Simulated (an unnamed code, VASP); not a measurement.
# InGaP2: VASP beside the unnamed code

Aim: how closely do two programs agree when they are given the same cell, functional and k mesh? The structure shown is the end of the unnamed-code relaxation below.

Program: the unnamed code. Level of theory: plane waves, with VASP 6.6.1 beside it; PBEsol. Results are calculated unless marked as measured.

## 1. The starting structure

The structure is trigonal, space group R3m (No. 160). Conventional cell: a = 4.080 Å, b = 4.080 Å, c = 20.042 Å, α = 90.00°, β = 90.00°, γ = 120.00°. In has 4 P at 2.54 to 2.59 Å nearest. Ga has 4 P at 2.39 to 2.47 Å nearest. P has 1 Ga at 2.39 Å and 3 In at 2.54 Å nearest. Nearest to P lie 3 Ga at 2.47 Å and 1 In at 2.59 Å. Farther neighbours are not listed.

## 2. The unnamed code: relaxation, PBEsol

The unnamed code runs on its default PAW (the set named soft_2) files.

This run makes the geometry at which the two programs are then compared.

File input.yaml:

```yaml
crystal:
  lattice:
    - [2.0386865345, 1.1770363876, 6.690122019]
    - [-2.0386865345, 1.1770363876, 6.690122019]
    - [0.0, -2.3540722709, 6.6901221077]
  atoms:
    - { symbol: In, position: [0.4992830102, 0.4992830102, 0.4992830102] }
    - { symbol: Ga, position: [0.9999420594, 0.9999420594, 0.9999420594] }
    - { symbol: P, position: [0.8806359007, 0.8806359007, 0.8806359007] }
    - { symbol: P, position: [0.3701400297, 0.3701400297, 0.3701400297] }
kpoints:
  mp_grid: { grid: [12, 12, 12] }
hamiltonian:
  xc: pbesol
scf:
  occupations: { method: gaussian, width: 0.02 }
output:
  forces: true
  stress: true
  eigenvalues: true
relax:
  adjacent_minimum: "off"
  f_tol: 0.001
  max_steps: 60
  cell: { stress_tol: 0.02, fix: [volume] }
```

The run is started by

```bash
dft run input.yaml --threads 4 --pin off --max-ram 8192MiB --backend cpu --events-out ev --progress --plain --runs-dir out
```

Numbers of over 12 decimals in the logs are rounded to 6 here.

The program printed:

```text
basis.fft_grid_basis auto: the FFT boxes are laid along the combinations [[1, 0, -1], [0, 1, -1], [0, 0, 1]] of the cell's own vectors, 4.077, 4.077 and 7.092 Å long. The dense box has 30×30×48 points. Along the cell's own vectors, as sized, it would have 48×48×48, 2.56 times as many. Of the 6 symmetry operations that the crystal satisfies within crystal.symmetry.tolerance (time reversal apart; of a slab, those that  [...]
Engine: dft, aarch64-unknown-linux-gnu
Pseudopotentials: kind: paw
Pseudopotential: In, paw, valence charge 13, recommended cutoff 420 eV (normal), In.paw
Pseudopotential: Ga, paw, valence charge 13, recommended cutoff 420 eV (normal), Ga.paw
Pseudopotential: P, paw, valence charge 5, recommended cutoff 420 eV (normal), P.paw
Functional definition: PBEsol
  exchange = pbesol_x
  correlation = pbesol_c
Crystal: 4 atoms, lattice volume = 96.322 Å³
Basis set: ecut = 420 eV, 1901 PW (Γ), FFT grids on a1−a3, a2−a3, a3, exchange–correlation on 60×60×96 points (8 copies of the dense FFT grid, shifted against one another)
Bands: 22, of which v1, the nominal top of the filled ones, is band 18 counted from 1 (17 counted from 0)
Symmetry: 6 space group operations
Space group: R3m (ITA 160), of the structure as read, at distance tolerance 4.6e-5 Å
k-points: 189 of 1728 (time reversal used)
Non-local potential: In, projectors of the file, l = 0: 2, l = 1: 2, l = 2: 2, l = 3: 2
Non-local potential: Ga, projectors of the file, l = 0: 2, l = 1: 2, l = 2: 3, l = 3: 1
Non-local potential: P, projectors of the file, l = 0: 2, l = 1: 2, l = 2: 2
PAW form: soft (Blöchl's): semilocal exchange-correlation on the pseudo side does not see the compensation charge
PAW frozen core: In, regenerated for the run's functional, and the local potential with it (the file was generated under x = pbe(κ = 0.804, μ = 0.219515), c = pbe(β = 0.066725))
PAW frozen core: Ga, regenerated for the run's functional, and the local potential with it (the file was generated under x = pbe(κ = 0.804, μ = 0.219515), c = pbe(β = 0.066725))
PAW frozen core: P, regenerated for the run's functional, and the local potential with it (the file was generated under x = pbe(κ = 0.804, μ = 0.219515), c = pbe(β = 0.066725))
PAW one-centre angular grid: In, 590 points (default); XC on 64 Gauss nodes
PAW one-centre angular grid: Ga, 590 points (default); XC on 64 Gauss nodes
PAW one-centre angular grid: P, 110 points (default); XC on 64 Gauss nodes
Initial density: superposition of atomic densities (neutral atoms: chi_scale 0, normalization atom), corrected by the library's trained network
Initial wavefunctions: pseudopotential atomic-orbital guess
Functional: x = pbesol(κ = 0.804, μ = 0.123457), c = pbesol(β = 0.046)
SCF iter   1: F=—  HF=-10749.727751 eV  |F-HF|=—  |Δ(HF+E_count)|=         —  Δρ=4.94e-3  dr2=4.29e-2  ethr=1.77e-3  ⟨swp⟩=7.0  Hψ=22333  notcnv=0
preconditioner: auto → Resta (q_TF=auto, 2.316 Å⁻¹)  ε∞=3.9  [insulator: Δε(μ)=0.349 eV  Ē_g=13.272 eV  σ=0.020 eV  W_gap=1.00  n_scr=22 (ndim 8)  ℏωp=22.7 eV  f_vac=0.023  D(μ)=0.00/eV (n_scr^D=0)  ε∞_Penn≈3.9]
SCF iter   2: F=—  HF=-10749.713038 eV  |F-HF|=—  |Δ(HF+E_count)|=   1.47e-2  Δρ=2.24e-3  dr2=7.60e-3  ethr=1.19e-4  ⟨swp⟩=2.3  Hψ=7316  notcnv=0
SCF iter   3: F=—  HF=-10749.711479 eV  |F-HF|=—  |Δ(HF+E_count)|=   1.56e-3  Δρ=7.16e-4  dr2=5.85e-4  ethr=2.11e-5  ⟨swp⟩=2.6  Hψ=8524  notcnv=0
SCF iter   4: F=—  HF=-10749.711432 eV  |F-HF|=—  |Δ(HF+E_count)|=   4.74e-5  Δρ=3.33e-4  dr2=1.77e-4  ethr=1.62e-6  ⟨swp⟩=2.0  Hψ=7755  notcnv=0
SCF iter   5: F=—  HF=-10749.711487 eV  |F-HF|=—  |Δ(HF+E_count)|=   5.59e-5  Δρ=1.27e-4  dr2=2.19e-5  ethr=4.93e-7  ⟨swp⟩=2.0  Hψ=7539  notcnv=0
SCF iter   6: F=—  HF=-10749.711498 eV  |F-HF|=—  |Δ(HF+E_count)|=   1.06e-5  Δρ=4.28e-5  dr2=2.21e-6  ethr=6.09e-8  ⟨swp⟩=2.0  Hψ=7591  notcnv=0
SCF iter   7: F=—  HF=-10749.711501 eV  |F-HF|=—  |Δ(HF+E_count)|=   2.85e-6  Δρ=1.07e-5  dr2=1.55e-7  ethr=6.15e-9  ⟨swp⟩=2.0  Hψ=7643  notcnv=0
SCF iter   8: F=-10749.711501 eV  HF=-10749.711501 eV  |F-HF|=1.66e-9  |Δ(HF+E_count)|=   1.37e-7  Δρ=3.04e-6  dr2=1.29e-8  ethr=2.78e-10  ⟨swp⟩=6.8  Hψ=18161  notcnv=0
SCF 1 converged in 8 iterations: F = -10749.711501 eV  dr2 = 1.29e-8
  greatest PAW one-centre occupation: 0.994 electrons in one spin orbital (limit 2), on the Ga atom at site 1 (counted from 0), in its partial waves of l = 2
[...]
preconditioner: auto → Resta (q_TF=auto, 2.316 Å⁻¹)  ε∞=3.9  [insulator: Δε(μ)=0.385 eV  Ē_g=13.286 eV  σ=0.020 eV  W_gap=1.00  n_scr=22 (ndim 8)  ℏωp=22.7 eV  f_vac=0.013  D(μ)=0.00/eV (n_scr^D=0)  ε∞_Penn≈3.9]
SCF iter   2: F=—  HF=-10749.712519 eV  |F-HF|=—  |Δ(HF+E_count)|=   1.53e-5  Δρ=1.32e-4  dr2=1.90e-5  ethr=1.63e-7  ⟨swp⟩=1.5  Hψ=4285  notcnv=0
SCF iter   3: F=—  HF=-10749.712513 eV  |F-HF|=—  |Δ(HF+E_count)|=   6.05e-6  Δρ=2.14e-5  dr2=7.24e-7  ethr=5.27e-8  ⟨swp⟩=2.2  Hψ=5730  notcnv=0
SCF iter   4: F=—  HF=-10749.712513 eV  |F-HF|=—  |Δ(HF+E_count)|=   1.53e-7  Δρ=1.18e-5  dr2=1.39e-7  ethr=3.33e-10  ⟨swp⟩=7.9  Hψ=21014  notcnv=0
SCF iter   5: F=-10749.712513 eV  HF=-10749.712513 eV  |F-HF|=8.00e-9  |Δ(HF+E_count)|=   6.34e-8  Δρ=5.34e-6  dr2=3.02e-8  ethr=3.33e-10  ⟨swp⟩=4.6  Hψ=15351  notcnv=0
SCF 3 converged in 5 iterations: F = -10749.712513 eV  dr2 = 3.02e-8
relax step   3: F+E_penalty+E_count = -10749.71251263 eV  Δ(F+E_penalty+E_count) = -1.903e-4 eV  max|allowed force component| = 8.980e-3 eV/Å  Δτ_max = 0.0036 Å  P = -3.740 GPa  Ω = 96.322 Å³  fix = [volume]  reactions: volume -3.740 GPa  (5 SCF iters, dr2 threshold 1.20e-7 eV, accepted)
[...]
relax step   4: F+E_penalty+E_count = -10749.71251844 eV  Δ(F+E_penalty+E_count) = -5.814e-6 eV  max|allowed force component| = 2.085e-3 eV/Å  Δτ_max = 0.0005 Å  P = -3.740 GPa  Ω = 96.322 Å³  energy of the carried Pulay correction = -3.350e-18 eV  fix = [volume]  reactions: volume -3.740 GPa  (4 SCF iters, dr2 threshold 5.04e-9 eV, accepted)
[...]
relax step   5: F+E_penalty+E_count = -10749.71251884 eV  Δ(F+E_penalty+E_count) = -3.978e-7 eV  max|allowed force component| = 7.987e-4 eV/Å  Δτ_max = 0.0002 Å  P = -3.740 GPa  Ω = 96.322 Å³  energy of the carried Pulay correction = -1.340e-17 eV  fix = [volume]  reactions: volume -3.740 GPa  (5 SCF iters, dr2 threshold 2.72e-10 eV, accepted)
[...]
relax step   6: F+E_penalty+E_count = -10749.71251747 eV  Δ(F+E_penalty+E_count) = +1.367e-6 eV  max|allowed force component| = 7.893e-4 eV/Å  Δτ_max = 0.0000 Å  P = -3.740 GPa  Ω = 96.322 Å³  fix = [volume]  reactions: volume -3.740 GPa  stress off target by 1.94e-3 GPa on what of the cell is left free  SCF on the basis re-selected at this cell (its energy is not comparable with the rows above)  (6 SCF iters)
basis re-selected at this cell: Δ(F+E_penalty+E_count) = +1.367e-6 eV, ΔP = +0.000 GPa vs the last step (what re-selecting the basis moved, of the pressure what is left beyond the Pulay correction that the steps carried, after the strain that the cell walked since its last selection, with what the two solves' SCF thresholds leave and, on support functions, any second-order correction that the steps lacked; it is no m [...]
SCF converged after 6 iterations
Free energy (F): -10749.712517 eV
Harris-Foulkes:  -10749.712517 eV  (|F-HF|=5.46e-12)
Internal energy: -10749.712517 eV  (E = F + TS)
E sigma→0 (E₀):  -10749.712517 eV
Fermi energy:    6.495848 eV
--- Per-component energies (eV) ---
  E_band       = -135.617854
  E_kinetic    = 495.950897
  E_local      = -3691.623773  (includes V_loc(G=0)·N_el)
  E_nonlocal   = 862.800744
  E_hartree    = 1602.893061
  E_xc         = -401.807409
  E_vxc        = -276.610192  (∫ρ·V_xc dr)
  E_paw        = -7143.301141  (= ΣΔE_a)
  E_vpaw       = -731.921627  (= ΣTr[D̂ρ^β])
  E_aug_tail   = -0.000089  (compensation charges beyond the density's cutoff)
  E_ewald      = -2475.815880
  E_core_change = 1.191072  (= ΣΔE_core)
  E_smearing   = -0.000000  (= −TS)
  E_closure    = 0.000000  (closes the sum)
  Σ components = -10749.712517   (vs F -10749.712517, Δ=0.00e0)
--- Forces (eV/Å), atoms counted from 1 ---
  atom   1  In     0.00000000    -0.00000000    -0.00062965
  atom   2  Ga     0.00000000     0.00000000     0.00054610
  atom   3  P      0.00000000    -0.00000000    -0.00070571
  atom   4  P      0.00000000     0.00000000     0.00078933
  max |Σ_I F_I| component: 7.38e-8 eV/Å
--- Stress (GPa, compression-positive) ---
       -3.738720       0.000000       0.000000
        0.000000      -3.738720      -0.000000
        0.000000      -0.000000      -3.741625
  P = ⅓ Tr σ = -3.7397 GPa (-37.397 kbar)
--- Band table (eV; the first three rows and the last of 189) ---
  k-point 0: bands = [... 14 lower, 5.1799, 6.1181, 6.3051, 6.3051, 6.6859, 7.7571, 10.0618, 10.0618]
  k-point 1: bands = [... 14 lower, 5.0949, 5.4885, 6.0575, 6.1542, 7.4083, 8.2160, 9.9367, 10.2793]
  k-point 2: bands = [... 14 lower, 4.4000, 4.8855, 5.7439, 5.7982, 8.1447, 8.8572, 9.7378, 10.5985]
  k-point 188: bands = [... 14 lower, 5.3957, 5.3957, 5.9302, 5.9302, 7.3443, 8.4685, 10.5367, 10.5367]
--- Relaxed structure (5 steps of the walk, 5 accepted, 1 SCFs on fresh bases) ---
  F+E_penalty+E_count = -10749.71251747 eV   max|allowed force component| = 7.893e-4 eV/Å   (the final SCF, on the basis selected at the relaxed cell)
  cell:  # Å, volume = 96.3220 Å³
    - [2.040118, 1.177863, 6.680737]
    - [-2.040118, 1.177863, 6.680737]
    - [1.7370957440332937e-19, -2.355725, 6.680738]
  atoms:
    - { symbol: In, position: [0.499741, 0.499741, 0.499741] }
    - { symbol: Ga, position: [0.999599, 0.999599, 0.999599] }
    - { symbol: P, position: [0.880308, 0.880308, 0.880308] }
    - { symbol: P, position: [0.370353, 0.370353, 0.370353] }
```

It took 53 s on 4 threads of Arm Neoverse V2, shared host; peak memory 0.68 GiB.

## 3. VASP: single point, PBEsol

The same cell, functional, mesh and smearing now go to VASP, with its own data sets.

Lines of VASP's logs that name or quote its potential files are left out.

File INCAR:

```
SYSTEM = InGaP2
PREC = Accurate
ENCUT = 500
EDIFF = 1E-06
NELM = 120
ISMEAR = 0
SIGMA = 0.02
LREAL = .FALSE.
ALGO = Normal
GGA = PS
NBANDS = 24
LORBIT = 11
LWAVE = .FALSE.
LCHARG = .FALSE.
ISIF = 2
LASPH = .TRUE.
GGA_COMPAT = .FALSE.
EFERMI = MIDGAP
KPAR = 2
```

File POSCAR:

```
InGaP2
1.0
    2.0401179178      1.1778627969      6.6807374932
   -2.0401179178      1.1778627969      6.6807374932
    0.0000000000     -2.3557250902      6.6807375820
In Ga P
1 1 2
Direct
    0.4997413098      0.4997413098      0.4997413098
    0.9995988287      0.9995988287      0.9995988287
    0.8803082078      0.8803082078      0.8803082078
    0.3703526537      0.3703526537      0.3703526537
```

File KPOINTS:

```
Automatic mesh
0
Gamma
12 12 12
0 0 0
```

The projector-augmented-wave data sets are In_d, Ga_d and P (PBE family, release 64).

The run is started by

```bash
mpirun -np 2 vasp_std
```

The program printed:

```text
[banner, memory and clock lines left out]
running    2 mpi-ranks, on    1 nodes
 distrk:  each k-point on    1 cores,    2 groups
 distr:  one band on    1 cores,    1 groups

 POSCAR found type information on POSCAR InGaP
 POSCAR found :  3 types and       4 ions
|                                                                             |
|               ----> ADVICE to this user running VASP <----                  |
|                                                                             |
|     You enforced a specific xc type in the INCAR file but a different       |
|     [... a line on the potential file left out ...]
|     I HOPE YOU KNOW WHAT YOU ARE DOING!                                     |
|                                                                             |

 LDA part: xc-table for (Slater+PW92), standard interpolation
 POSCAR, INCAR and KPOINTS ok, starting setup
 FFT: planning ... GRIDC
 FFT: planning ... GRID_SOFT
 FFT: planning ... GRID
 WAVECAR not read
 entering main loop
       N       E                     dE             d eps       ncg     rms          rms(c)
DAV:   1     0.255946482639E+03    0.25595E+03   -0.17027E+04  9312   0.186E+03
DAV:   2     0.785069787936E+01   -0.24810E+03   -0.24148E+03  9696   0.423E+02
DAV:   3    -0.186061663185E+02   -0.26457E+02   -0.26255E+02 11472   0.132E+02
DAV:   4    -0.194903525852E+02   -0.88419E+00   -0.88326E+00 11384   0.264E+01
DAV:   5    -0.195211134531E+02   -0.30761E-01   -0.30755E-01 13256   0.440E+00    0.664E+00
DAV:   6    -0.189257194766E+02    0.59539E+00   -0.12384E+00 12936   0.156E+01    0.382E+00
DAV:   7    -0.188739398869E+02    0.51780E-01   -0.45588E-01 14744   0.420E+00    0.132E+00
DAV:   8    -0.188677850346E+02    0.61549E-02   -0.62600E-02 12304   0.284E+00    0.541E-01
DAV:   9    -0.188674144722E+02    0.37056E-03   -0.59559E-03 13240   0.108E+00    0.187E-01
DAV:  10    -0.188676228786E+02   -0.20841E-03   -0.66993E-04 12576   0.178E-01    0.118E-01
DAV:  11    -0.188677005555E+02   -0.77677E-04   -0.20181E-04 11456   0.129E-01    0.368E-02
DAV:  12    -0.188676986496E+02    0.19059E-05   -0.19144E-05 11064   0.364E-02    0.165E-02
DAV:  13    -0.188676999758E+02   -0.13262E-05   -0.40870E-06 10056   0.109E-02    0.116E-02
DAV:  14    -0.188677002023E+02   -0.22648E-06   -0.25318E-07  7344   0.412E-03
   1 F= -.18867700E+02 E0= -.18867700E+02  d E =-.169620E-43
```

Hardware: 2 MPI ranks of Intel Xeon 6975P-C (Granite Rapids), shared host.

OUTCAR, selected parts (step 3):

```text
ion  position               nearest neighbor table
   1  0.500  0.500  0.500-   3 2.54   3 2.54   3 2.54   4 2.59
   2  1.000  1.000  1.000-   3 2.39   4 2.47   4 2.47   4 2.47
   3  0.880  0.880  0.880-   2 2.39   1 2.54   1 2.54   1 2.54
   4  0.370  0.370  0.370-   2 2.47   2 2.47   2 2.47   1 2.59

  LATTYP: Found a trigonal (rhomboedric) cell.
 ALAT       =     7.0839039618
 COS(alpha) =     0.8341195494

 Subroutine GETGRP returns: Found  6 space group operations
 (whereof  6 operations were pure point group operations)

The static configuration has the point symmetry C_3v.

 Found    189 irreducible k-points:

   k-points           NKPTS =    189   k-points in BZ     NKDIM =    189   number of bands    NBANDS=     24

   dimension x,y,z NGX =    54 NGY =   54 NGZ =   54
   dimension x,y,z NGXF=   108 NGYF=  108 NGZF=  108

   ENCUT  =  500.0 eV  36.75 Ry    6.06 a.u.  12.92 12.92 12.92*2*pi/ulx,y,z

   NELECT =      36.0000    total number of electrons

 k-points in reciprocal lattice and weights: Automatic mesh
   0.00000000  0.00000000  0.00000000       0.001
   0.08333333  0.00000000 -0.00000000       0.003
   0.16666667 -0.00000000 -0.00000000       0.003
   0.25000000  0.00000000 -0.00000000       0.003
   0.33333333  0.00000000 -0.00000000       0.003
   0.41666667  0.00000000 -0.00000000       0.003
   0.50000000  0.00000000 -0.00000000       0.002
   0.08333333  0.08333333 -0.00000000       0.003
   0.16666667  0.08333333 -0.00000000       0.007
[...]
-0.41666667  0.50000000  0.41666667       0.003
   0.50000000  0.50000000  0.50000000       0.001

 average (electrostatic) potential at core
       1 -96.1966       2 -65.5469       3 -83.4589       4 -83.7807

 E-fermi :   4.5341

 k-point     1 :       0.0000    0.0000    0.0000
  band No.  band energies     occupation
    ...
     14       3.2165      2.00000
     15       3.2165      2.00000
     16       4.1558      2.00000
     17       4.3444      2.00000
     18       4.3444      2.00000
     19       4.7238      0.00000
     20       5.7961      0.00000
     21       8.1053      0.00000
     22       8.1053      0.00000
     23       8.1690      0.00000
    ...

 k-point     2 :       0.0833    0.0000   -0.0000
  band No.  band energies     occupation
    ...
     14       2.6323      2.00000
     15       3.1314      2.00000
     16       3.5280      2.00000
     17       4.0955      2.00000
     18       4.1934      2.00000
     19       5.4461      0.00000
     20       6.2551      0.00000
     21       7.9796      0.00000
     22       8.3235      0.00000
     23       8.3702      0.00000
    ...

 k-point     3 :       0.1667   -0.0000   -0.0000
  band No.  band energies     occupation
    ...
     14       1.6895      2.00000
     15       2.4393      2.00000
     16       2.9217      2.00000
     17       3.7814      2.00000
     18       3.8370      2.00000
     19       6.1825      0.00000
     20       6.8965      0.00000
     21       7.7801      0.00000
     22       8.6420      0.00000
     23       8.8672      0.00000
    ...

  Total       -2.2588915     -2.2588915     -2.2688036      0.0000000     -0.0000000      0.0000000
  in kB      -37.5733899    -37.5733899    -37.7382628      0.0000000     -0.0000000      0.0000000
  external PRESSURE =     -37.6283475 kB  Pullay stress =       0.0000000 kB

  energy-cutoff  :      500.00
  volume of cell :       96.32
      direct lattice vectors                 reciprocal lattice vectors
     2.040117918  1.177862797  6.680737493     0.245083873  0.141499241  0.049894687
    -2.040117918  1.177862797  6.680737493    -0.245083873  0.141499241  0.049894687
     0.000000000 -2.355725090  6.680737582     0.000000000 -0.282998478  0.049894698

 POSITION                                       TOTAL-FORCE (eV/Angst)
 -----------------------------------------------------------------------------------
      0.00000      0.00000     10.01592         0.000000      0.000000      0.001156
      0.00000      0.00000     20.03417         0.000000     -0.000000     -0.004106
      0.00000      0.00000     17.64332         0.000000      0.000000      0.002991
      0.00000      0.00000      7.42269         0.000000     -0.000000     -0.000041
 -----------------------------------------------------------------------------------
    total drift:                                0.000000      0.000000     -0.000134

  FREE ENERGIE OF THE ION-ELECTRON SYSTEM (eV)
  ---------------------------------------------------
  free  energy   TOTEN  =       -18.8677002023 eV

  energy  without entropy=      -18.8677002023  energy(sigma->0) =      -18.86770020

 total charge
# of ion       s       p       d       tot
------------------------------------------
    1        0.831   0.767   9.896  11.494
    2        0.863   0.729   9.992  11.584
    3        1.028   1.479   0.000   2.507
    4        1.032   1.427   0.000   2.458
--------------------------------------------------
tot          3.753   4.402  19.889  28.043

[... 3 further parts left out ...]
```

The run ends at a pressure of -3.76 GPa, with forces up to 0.0041 eV/Å.

## 4. Side by side

Known differences besides the potentials themselves: the cutoff is 420 eV in the unnamed code and 500 eV in VASP; the unnamed code makes its cores anew for this functional, VASP keeps those of its PBE data sets; the unnamed code's pressure holds a Pulay correction, VASP's none. Total energies have different zeros and are not compared.

Compared:

| quantity | unnamed code | VASP | difference |
| --- | --- | --- | --- |
| pressure (GPa) | -3.74 | -3.76 | +0.02 |
| gap on the k mesh (eV) | 0.381 | 0.379 | +0.001 |

The largest component of a force difference here is 5 meV/Å. A gap on the mesh is an upper bound, since the band edges may lie between its points.

## 5. Results

- difference in gap on the k mesh (single point, PBEsol): 0.0014 eV

What this shows: The difference in gap on the k mesh is 0.0014 eV (single point, PBEsol), within the 0.08 eV picked in this series as the mark of a large difference. Such differences can come from data sets, numerical settings and the points named under the comparisons, not from the functional's error against experiment.

[Lines on the potential files, build, host, timing and source positions are cut from VASP's logs without a mark.]

[Logs are printed without paths, hosts, clocks, repeated set-up lines and the standing remarks that a program may print on its own settings, such as how far it seeks lower states.]

[Hosts, paths, dates, database ids (printed as entryN), source tags and the programs' standing remarks are cut or masked in the printed files.]

[VASP runs that did not converge can be left out without a line of their own.]
